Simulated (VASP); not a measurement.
# Si (P6_3/mmc) in VASP: notebook

Runs on Si. Level: PBE. Tasks: single point.

Program: VASP 6.6.1. These are calculated values, not measurements. Logs are shortened: lines on timing, memory, paths and dates and some standing lists are left out, and cuts for length are marked.

## Step 1: The cell of the first run

The structure is hexagonal, space group P6_3/mmc (No. 194). Conventional cell: a = 3.885 Å, b = 3.885 Å, c = 6.254 Å, α = 90.00°, β = 90.00°, γ = 120.00°. Si (site symmetry 3m) has 4 Si at 2.36 to 2.40 Å as nearest neighbours.

This isn't the form of Si at room conditions, which is diamond.

## Step 2: Single point, PBE

INCAR reads:

```
PREC = Accurate
ENCUT = 520
EDIFF = 1E-6
ISMEAR = 0
SIGMA = 0.05
LREAL = F
LASPH = T
NELM = 60
ALGO = Normal
ISIF = 2
LWAVE = F
LCHARG = F
GGA = PE
NBANDS = 16
```

KPOINTS reads:

```
regular mesh
0
Gamma
  12 12 6
```

POSCAR reads:

```
Si
1.0
    3.8850721999      0.0000000000      0.0000000000
   -1.9425361000      3.3645712207      0.0000000000
    0.0000000000      0.0000000000      6.2538007202
Si
4
Direct
    0.3333333333      0.6666666667      0.0582185610
    0.6666666667      0.3333333333      0.5582185610
    0.3333333333      0.6666666667      0.4417814390
    0.6666666667      0.3333333333      0.9417814390
```

Potentials or basis: VASP PAW PBE potentials, release 64 (Si).

The run is started by

```sh
$ cat potpaw_PBE.64/Si/POTCAR > POTCAR
$ mpirun -np 1 vasp_std > vasp.out
```

OUTCAR:

```text
PREC = Accurate
   ENCUT = 520
   EDIFF = 1E-6
   ISMEAR = 0
   LREAL = F
   LASPH = T
   NELM = 60
   ISIF = 2
   GGA = PE

 ion  position               nearest neighbor table
   1  0.333  0.667  0.058-   4 2.36   4 2.36   4 2.36   3 2.40
   2  0.667  0.333  0.558-   3 2.36   3 2.36   3 2.36   4 2.40
   3  0.333  0.667  0.442-   2 2.36   2 2.36   2 2.36   1 2.40
   4  0.667  0.333  0.942-   1 2.36   1 2.36   1 2.36   2 2.40

  LATTYP: Found a hexagonal cell.
 ALAT       =     3.8850721999
 C/A-ratio  =     1.6097000000

  Lattice vectors:

 A1 = (   3.8850721999,   0.0000000000,   0.0000000000)
 A2 = (  -1.9425361000,   3.3645712207,   0.0000000000)
 A3 = (   0.0000000000,   0.0000000000,   6.2538007202)

Analysis of symmetry for initial positions (statically):
=====================================================================
 Subroutine PRICEL returns:
 Original cell was already a primitive cell.

 Routine SETGRP: Setting up the symmetry group for a
 hexagonal supercell.

 Subroutine GETGRP returns: Found 24 space group operations
 (whereof 12 operations were pure point group operations)
 out of a pool of 24 trial point group operations.

The static configuration has the point symmetry D_3d.
 The point group associated with its full space group is D_6h.

Analysis of symmetry for dynamics (positions and initial velocities):
=====================================================================
 Subroutine PRICEL returns:
 Original cell was already a primitive cell.

 Routine SETGRP: Setting up the symmetry group for a
 hexagonal supercell.

 Subroutine GETGRP returns: Found 24 space group operations
 (whereof 12 operations were pure point group operations)
 out of a pool of 24 trial point group operations.

The dynamic configuration has the point symmetry D_3d.
 The point group associated with its full space group is D_6h.

 Subroutine INISYM returns: Found 24 space group operations
 (whereof 12 operations are pure point group operations),
 and found     1 'primitive' translations

----------------------------------------------------------------------------------------

                                     Primitive cell

  volume of cell :      81.7472

  direct lattice vectors                    reciprocal lattice vectors
     3.885072200  0.000000000  0.000000000     0.257395474  0.148607346  0.000000000
    -1.942536100  3.364571221  0.000000000     0.000000000  0.297214692  0.000000000
     0.000000000  0.000000000  6.253800720     0.000000000  0.000000000  0.159902761

  length of vectors
     3.885072200  3.885072200  6.253800720     0.297214692  0.297214692  0.159902761

  position of ions in fractional coordinates (direct lattice)
     0.333333333  0.666666667  0.058218561
     0.666666667  0.333333333  0.558218561
     0.333333333  0.666666667  0.441781439
     0.666666667  0.333333333  0.941781439

  ion indices of the primitive-cell ions
   primitive index   ion index
                 1           1
                 2           2
                 3           3
                 4           4

----------------------------------------------------------------------------------------

 KPOINTS: regular mesh

Automatic generation of k-mesh.
 Grid dimensions read from file:
 generate k-points for:   12   12    6

 Generating k-lattice:

  Cartesian coordinates                     Fractional coordinates (reciprocal lattice)
     0.021449623  0.012383946  0.000000000     0.083333333  0.000000000  0.000000000
     0.000000000  0.024767891  0.000000000     0.000000000  0.083333333  0.000000000
     0.000000000  0.000000000  0.026650460     0.000000000  0.000000000  0.166666667

  Length of vectors
     0.024767891  0.024767891  0.026650460

  Shift w.r.t. Gamma in fractional coordinates (k-lattice)
     0.000000000  0.000000000  0.000000000

 Subroutine IBZKPT returns following result:
 ===========================================

 Found     76 irreducible k-points:

 Following reciprocal coordinates:
            Coordinates               Weight
  0.000000  0.000000  0.000000      1.000000
  0.083333  0.000000  0.000000      6.000000
  0.166667  0.000000  0.000000      6.000000
  0.250000  0.000000  0.000000      6.000000
  0.333333  0.000000  0.000000      6.000000
  0.416667  0.000000  0.000000      6.000000
[... 16 lines left out ...]
  0.250000  0.000000  0.166667     12.000000
  0.333333  0.000000  0.166667     12.000000
 [... further k-points ...]
   k-points           NKPTS =     76   k-points in BZ     NKDIM =     76   number of bands    NBANDS=     16
   number of dos      NEDOS =    301   number of ions     NIONS =      4
   total plane-waves  NPLWV =  43200
   dimension x,y,z NGX =    30 NGY =   30 NGZ =   48
   dimension x,y,z NGXF=    60 NGYF=   60 NGZF=   96
   ions per type =               4
   NGX,Y,Z   is equivalent  to a cutoff of  12.84, 12.84, 12.76 a.u.
   NGXF,Y,Z  is equivalent  to a cutoff of  25.67, 25.67, 25.52 a.u.
 SYSTEM =  unknown system
   PREC   = accura    normal or accurate (medium, high low for compatibility)
   ISTART =      0    job   : 0-new  1-cont  2-samecut
   ICHARG =      2    charge: 1-file 2-atom 10-const
   ISPIN  =      1    spin polarized calculation?
   LNONCOLLINEAR =      F non collinear calculations
   LSORBIT =      F    spin-orbit coupling
   LASPH  =      T    aspherical Exc in radial PAW
   ENCUT  =  520.0 eV  38.22 Ry    6.18 a.u.   7.22  7.22 11.63*2*pi/ulx,y,z
   NELM   =     60;   NELMIN=  2; NELMDL= -5     # of ELM steps
   EDIFF  = 0.1E-05   stopping-criterion for ELM
   LREAL  =      F    real-space projection
   EDIFFG = 0.1E-04   stopping-criterion for IOM
   NSW    =      0    number of steps for IOM
   IBRION =     -1    ionic relax: 0-MD 1-quasi-New 2-CG
   NFREE  =      0    steps in history (QN), initial steepest desc. (CG)
   ISIF   =      2    stress and relaxation
   ISYM   =      2    0-nonsym 1-usesym 2-fastsym
   POTIM  = 0.5000    time-step for ionic-motion
   TEBEG  =    0.0;   TEEND  =   0.0 temperature during run
   PSTRESS=    0.0 pullay stress
   NELECT =      16.0000    total number of electrons
   NUPDOWN=      -1.0000    fix difference up-down
   EMIN   =  10.00;   EMAX   =-10.00  energy-range for DOS
   EFERMI =   0.00;   METHOD = LEGACY
   ISMEAR =     0;   SIGMA  =   0.05  broadening in eV -4-tet -1-fermi 0-gaus
   EFERMI_NEDOS =   21; number of points for ismear=-14 and -15
   IALGO  =     38    algorithm
   IMIX   =      4    mixing-type and parameters
     AMIX     =   0.40;   BMIX     =  1.00
     AMIX_MAG =   1.60;   BMIX_MAG =  1.00
  volume/ion in A,a.u.               =      20.44       137.91
  Fermi-wavevector in a.u.,A,eV,Ry     =   0.950511  1.796206 12.292475  0.903471
  Thomas-Fermi vector in A             =   2.078895
   LORBIT       =      0    0 simple, 1 ext, 2 COOP (PROOUT), +10 PAW based schemes
   GGA     = PE    functional components
   LHFCALC =     F    Hartree Fock is set to
   AEXX    =    0.0000 exact exchange contribution
   IVDW    =     0    specifies the selected vdW correction
   LEPSILON=     F    determine dielectric tensor
   LRPA    =     F    only Hartree local field effects (RPA)
 non-spin polarized calculation
 Gauss-broadening in eV      SIGMA  =   0.05
  energy-cutoff  :      520.00
  volume of cell :       81.75
 maximum number of plane-waves:      2226
 NGX is ok and might be reduce to    30
   NGX = 15   NGY = 15   NGZ = 23

 number of electron      16.0000002 magnetization

 Free energy of the ion-electron system (eV)
  ---------------------------------------------------
  ext. energy  EPLUGINS =         0.00000000
  ---------------------------------------------------
  free energy    TOTEN  =       -21.61730833 eV

  energy without entropy =      -21.61730810  energy(sigma->0) =      -21.61730822

 E-fermi :   6.0026     XC(G=0):  -9.3211

 val. band max:        5.8837364012   @ k =   0.0000   0.0000   0.0000
 cond. band min:       6.1318296888   @ k =   0.5000   0.0000   0.0000
 fundamental gap:      0.2480932876
 Fermi energy:         6.0026173001

 k-point     1 :       0.0000    0.0000    0.0000
  band No.  band energies     occupation
      1      -6.2156      2.00000
      2      -3.9000      2.00000
      3      -1.0637      2.00000
      4       4.1757      2.00000
      5       4.1757      2.00000
      6       5.7135      2.00000
[... 8 lines left out ...]
     15       9.9297      0.00000
     16      11.7545      0.00000

 k-point     2 :       0.0833    0.0000    0.0000
  band No.  band energies     occupation
      1      -6.1371      2.00000
      2      -3.8202      2.00000
      3      -1.0253      2.00000
      4       3.4897      2.00000
      5       4.0169      2.00000
      6       5.1064      2.00000
[... 8 lines left out ...]
     15      10.2266      0.00000
     16      11.2811      0.00000

 k-point     3 :       0.1667    0.0000    0.0000
  band No.  band energies     occupation
      1      -5.9039      2.00000
      2      -3.5824      2.00000
      3      -0.9427      2.00000
      4       2.3475      2.00000
      5       3.6610      2.00000
      6       3.9160      2.00000
[... 8 lines left out ...]
     15      11.0159      0.00000
     16      11.2753      0.00000

 k-point     4 :       0.2500    0.0000    0.0000
  band No.  band energies     occupation
      1      -5.5233      2.00000
      2      -3.1931      2.00000
      3      -0.9661      2.00000
      4       1.4063      2.00000
      5       2.6477      2.00000
      6       3.2824      2.00000
[... 8 lines left out ...]
     15      11.7127      0.00000
     16      12.1340      0.00000
[... 324 lines left out ...]
 k-point    22 :       0.1667    0.0000    0.1667
  band No.  band energies     occupation
      1      -5.8125      2.00000
      2      -3.9111      2.00000
      3      -0.4665      2.00000
      4       2.4532      2.00000
      5       3.5578      2.00000
      6       3.7348      2.00000
[... 8 lines left out ...]
     15      10.9707      0.00000
     16      11.4299      0.00000

 k-point    23 :       0.2500    0.0000    0.1667
  band No.  band energies     occupation
      1      -5.4326      2.00000
      2      -3.5327      2.00000
      3      -0.5545      2.00000
      4       1.5854      2.00000
      5       2.3308      2.00000
      6       3.3573      2.00000
[... 8 lines left out ...]
     15      11.7869      0.00000
     16      12.0121      0.00000

 k-point    24 :       0.3333    0.0000    0.1667
  band No.  band energies     occupation
      1      -4.9257      2.00000
      2      -3.0380      2.00000
      3      -1.0843      2.00000
      4       1.1507      2.00000
      5       1.3780      2.00000
      6       3.0508      2.00000
[... 8 lines left out ...]
     15      12.7486      0.00000
     16      12.7824      0.00000

 [... further k-points ...]
[... 5 lines left out ...]
  --------------------------------------------------------------------------------------
  -------------------------------------------------------------------------------------
  Total       -0.3708069     -0.3708069      0.7227968      0.0000000      0.0000000      0.0000000
  in kB       -7.2675082     -7.2675082     14.1662181      0.0000000      0.0000000      0.0000000
  external PRESSURE =      -0.1229328 kB  Pullay stress =       0.0000000 kB

 VOLUME and BASIS-vectors are now :
 -----------------------------------------------------------------------------
  energy-cutoff  :      520.00
  volume of cell :       81.75
      direct lattice vectors                 reciprocal lattice vectors
     3.885072200  0.000000000  0.000000000     0.257395474  0.148607346  0.000000000
    -1.942536100  3.364571221  0.000000000     0.000000000  0.297214692  0.000000000
     0.000000000  0.000000000  6.253800720     0.000000000  0.000000000  0.159902761

 POSITION                                       TOTAL-FORCE (eV/Angst)
 -----------------------------------------------------------------------------------
     -0.00000      2.24305      0.36409         0.000000     -0.000000      0.464240
      1.94254      1.12152      3.49099        -0.000000     -0.000000      0.464240
     -0.00000      2.24305      2.76281         0.000000      0.000000     -0.464240
      1.94254      1.12152      5.88971        -0.000000     -0.000000     -0.464240
 -----------------------------------------------------------------------------------
    total drift:                               -0.000000      0.000000     -0.000000

  FREE ENERGIE OF THE ION-ELECTRON SYSTEM (eV)
  ---------------------------------------------------
  free  energy   TOTEN  =       -21.6173083342 eV

  energy  without entropy=      -21.6173080965  energy(sigma->0) =      -21.61730822
```

Run time: 39 s. Hardware: 1 thread of AMD EPYC 9R45 (Zen 5), shared host; peak memory 0.2 GiB.

What came out:

| Quantity | Value |
| --- | --- |
| Free energy | -21.6173 eV |
| Pressure | 0.0 GPa |
| Largest force | 0.464 eV/Å |
| Band gap on the k mesh | 0.25 eV, indirect (least direct gap 0.59 eV) |

Forces on the atoms (eV/Å):
```
Si   0.000  0.000  0.464
Si   0.000  0.000  0.464
Si   0.000  0.000 -0.464
Si   0.000  0.000 -0.464
```

[end of part 1 of 2]
